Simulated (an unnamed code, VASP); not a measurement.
# Cross-check of ZnS between VASP and the unnamed code, part 2 of 2

Wanted: the spread between two codes on one cell, functional and k mesh. The cell is taken from a series of runs on this material, whose earlier steps may have relaxed, scaled, displaced or heated it; both programs get it as it stands.

VASP 6.6.1 and the unnamed code.

So far: The structure; VASP: zone-centre phonons, PBE, pair 1; the unnamed code: zone-centre phonons, PBE, pair 1.

## (4) Comparison

Known differences besides the potentials themselves: fixed occupations in the unnamed code, narrow Gaussian smearing in VASP; the cutoff is 420 eV in the unnamed code and 500 eV in VASP. Total energies have different zeros and are not compared.

Compared:

```tsv
quantity	unnamed code	VASP	difference
optical mode 1 (cm⁻¹)	248.7	249.5	-0.33 %
optical mode 2 (cm⁻¹)	252.3	253.4	-0.43 %
optical mode 3 (cm⁻¹)	260.2	261.0	-0.29 %
```

Modes are paired by rising frequency, not by their patterns, so a pair may set unlike modes beside each other; they are those without the splitting of longitudinal modes.

## (5) VASP: zone-centre phonons, PBE, pair 2

Second derivatives magnify differences that forces hide, and they need a tight electronic threshold. The cell compared in this pair holds 40.98 Å³, against 40.83 Å³ for the pair before.

INCAR

```
SYSTEM = ZnS
PREC = Accurate
ENCUT = 500
EDIFF = 1E-08
NELM = 120
ISMEAR = 0
SIGMA = 0.01
LREAL = .FALSE.
ALGO = Normal
GGA = PE
NBANDS = 15
LORBIT = 11
LWAVE = .FALSE.
LCHARG = .FALSE.
ISIF = 2
IBRION = 8
LASPH = .TRUE.
GGA_COMPAT = .FALSE.
EFERMI = MIDGAP
KPAR = 2
```

POSCAR

```
ZnS
1.0
    0.0526945231      2.7780095665      2.6561374851
    2.7780095665      0.0526945231      2.6561374851
    2.8307040897      2.8307040897      0.0000000001
S Zn
1 1
Direct
    0.9969767689      0.9969767689      0.0030232311
    0.7530232311      0.7530232311      0.7469767689
```

KPOINTS

```
Automatic mesh
0
Gamma
12 12 12
0 0 0
```

PAW data sets: S and Zn (PBE family, release 64).

Command:

```
> mpirun -np 2 vasp_std
```

Numbers of over 12 decimals in the logs are rounded to 6 here.

The program printed:

```text
[... set-up lines as in an earlier step ...]
 entering main loop
       N       E                     dE             d eps       ncg     rms          rms(c)
DAV:   1     0.809025165742E+02    0.80903E+02   -0.84446E+03  8400   0.136E+03
DAV:   2    -0.196865535056E+01   -0.82871E+02   -0.77712E+02  9478   0.259E+02
DAV:   3    -0.721150716133E+01   -0.52429E+01   -0.52160E+01 10556   0.622E+01
DAV:   4    -0.726619175171E+01   -0.54685E-01   -0.54667E-01 10192   0.673E+00
[...]
DAV:  14    -0.683610134928E+01    0.18349E-07   -0.84799E-08 10836   0.257E-03    0.989E-04
DAV:  15    -0.683610136113E+01   -0.11846E-07   -0.98963E-09  7556   0.164E-03    0.183E-04
DAV:  16    -0.683610136160E+01   -0.47476E-09   -0.29415E-09  6188   0.497E-04
   1 F= -.68361014E+01 E0= -.68361014E+01  d E =0.000000E+00
 Linear response reoptimize wavefunctions to high precision
DAV:   1    -0.683610136192E+01   -0.32037E-09   -0.78096E-10  7098   0.344E-04
DAV:   2    -0.683610136193E+01   -0.97771E-11   -0.52409E-11  4655   0.619E-05
 Linear response DOF=           4
 Linear response progress:
[...]
RMM:  10    -0.209173000777E+00   -0.44453E-07   -0.38413E-11 52692   0.170E-05    0.355E-06
RMM:  11    -0.209173015772E+00   -0.14995E-07    0.35875E-10 49969   0.962E-06    0.606E-07
RMM:  12    -0.209173016857E+00   -0.10847E-08    0.86536E-11 35364   0.305E-06    0.287E-07
 first order change of Fermi-energy  -0.34913E-04
 force on displaced ion       2 direction 1 :  -5.049   0.338  -0.007
 Linear response progress:
  Degree of freedom:   4/  4
       N       E                     dE             d eps       ncg     rms          rms(c)
RMM:   1    -0.211287778406E+00   -0.21129E+00   -0.11090E-02 11846   0.203E+00
RMM:   2    -0.209738578070E+00    0.15492E-02   -0.24876E-03 13434   0.385E-01    0.104E-01
RMM:   3    -0.209426756404E+00    0.31182E-03   -0.47606E-05 15740   0.579E-02    0.619E-02
RMM:   4    -0.208982944020E+00    0.44381E-03   -0.13720E-05 15416   0.297E-02    0.277E-03
[...]
RMM:  10    -0.208967847984E+00   -0.55311E-07    0.16276E-10 16334   0.302E-05    0.506E-06
RMM:  11    -0.208967863179E+00   -0.15194E-07   -0.32706E-12 16755   0.881E-06    0.163E-06
RMM:  12    -0.208967867942E+00   -0.47635E-08   -0.33044E-11 13296   0.347E-06    0.426E-07
 first order change of Fermi-energy  -0.92227E-01
 force on displaced ion       2 direction 3 :   0.000   0.000  -4.993
 Linear response finished
```

Parts of OUTCAR (step 5):

```text
  Total       -0.3956937     -0.3956937      0.0310559     -0.4280236     -0.0000000     -0.0000000
  in kB      -15.4695602    -15.4695602      1.2141248    -16.7334934     -0.0000000     -0.0000000
  external PRESSURE =      -9.9083319 kB  Pullay stress =       0.0000000 kB

 POSITION                                       TOTAL-FORCE (eV/Angst)
 -----------------------------------------------------------------------------------
      2.83070      2.83070      5.29621         0.000000      0.000000     -0.001123
      4.24606      4.24606      4.00027        -0.000000     -0.000000      0.001123
 -----------------------------------------------------------------------------------
    total drift:                                0.000029      0.000029      0.000025

[... 1 part as in an earlier step ...]

[... 1 further part left out ...]
```

## (6) the unnamed code: zone-centre phonons, PBE, pair 2

The same cell, functional and mesh now go to the unnamed code, which takes its cutoff from its data sets.

The cell is taken from a series of runs on this material, whose earlier steps may have relaxed, scaled, displaced or heated it; both programs get it as it stands.

input.yaml

```yaml
crystal:
  lattice:
    - [0.0526945231, 2.7780095665, 2.6561374851]
    - [2.7780095665, 0.0526945231, 2.6561374851]
    - [2.8307040897, 2.8307040897, 1.0e-10]
  atoms:
    - { symbol: S, position: [-0.0030232311, -0.0030232311, 0.0030232311] }
    - { symbol: Zn, position: [0.7530232311, 0.7530232311, 0.7469767689] }
kpoints:
  mp_grid: { grid: [12, 12, 12] }
hamiltonian:
  xc: pbe
  pseudopotentials: { kind: paw, paw: { folder: soft_1 } }
scf:
  occupations: { method: fixed }
output:
  eigenvalues: true
phonons:
  method: dfpt
```

Command:

```
> dft run input.yaml --threads 4 --pin off --max-ram 10240MiB --backend cpu --events-out ev --progress --plain --runs-dir out
```

The program printed:

```text
[...]
Crystal: 2 atoms, lattice volume = 40.982 Å³
Basis set: ecut = 420 eV, 797 PW (Γ), exchange–correlation on 54×54×54 points (8 copies of the dense FFT grid, shifted against one another)
Bands: 13, of which v1, the nominal top of the filled ones, is band 9 counted from 1 (8 counted from 0)
Symmetry: 4 space group operations
k-points: 476 of 1728 (irreducible under 2 space group operations, time reversal used)
[...]
k-point 1: bands = [... 5 lower, -0.4517, 4.6302, 5.2588, 5.2595, 7.6893, 11.4690, 11.7812, 12.0265]
  k-point 2: bands = [... 5 lower, -0.4545, 3.5743, 5.0879, 5.1104, 8.3788, 11.4908, 12.0914, 12.2340]
  k-point 475: bands = [... 5 lower, -0.2083, 1.0515, 2.8829, 3.2448, 8.4965, 9.2251, 16.2894, 16.9021]
[...]
ASR residual: 5.907e-5 → 0.000e0 eV/Å²; symmetrization residual: 6.308e-6 eV/Å²
  ASR residual per site (eV/Å²): 5.82e-5 5.91e-5
  Γ frequencies (cm⁻¹): 0.00 0.00 0.00 243.78 249.95 260.70
[...]
[key lines of the parts left out:]
SCF converged after 9 iterations
Free energy (F): -4222.719084 eV
Fermi energy:    5.368533 eV
```

Elapsed: 30 s, on 4 threads of Intel Xeon Platinum 8259CL at 2.50GHz (Skylake/Cascade Lake), shared host; peak memory 1 GiB.

## (7) Side by side

The two programs side by side:

```tsv
quantity	unnamed code	VASP	difference
optical mode 1 (cm⁻¹)	243.8	244.3	-0.23 %
optical mode 2 (cm⁻¹)	249.9	251.0	-0.42 %
optical mode 3 (cm⁻¹)	260.7	261.3	-0.24 %
```

Modes are paired by rising frequency, not by their patterns, so a pair may set unlike modes beside each other; they are those without the splitting of longitudinal modes.

## (8) Outcome

| Quantity | Value |
| --- | --- |
| r.m.s. difference of the optical zone-centre modes, each program's sorted by frequency (zone-centre phonons, PBE, pair 1) | 0.90 cm⁻¹ |
| r.m.s. difference of the optical zone-centre modes, each program's sorted by frequency (zone-centre phonons, PBE, pair 2) | 0.78 cm⁻¹ |

In words: The r.m.s. difference of the optical zone-centre modes, each program's sorted by frequency is 0.90 cm⁻¹ (zone-centre phonons, PBE, pair 1). How closely two codes agree says nothing of how well the functional describes the real material.

[Lines on the potential files, build, host, timing and source positions are cut from VASP's logs without a mark.]

[Logs are printed without paths, hosts, clocks, repeated set-up lines and the standing remarks that a program may print on its own settings, such as how far it seeks lower states.]

[Hosts, paths, dates, database ids (printed as entryN), source tags and the programs' standing remarks are cut or masked in the printed files.]

[VASP runs that did not converge can be left out without a line of their own.]
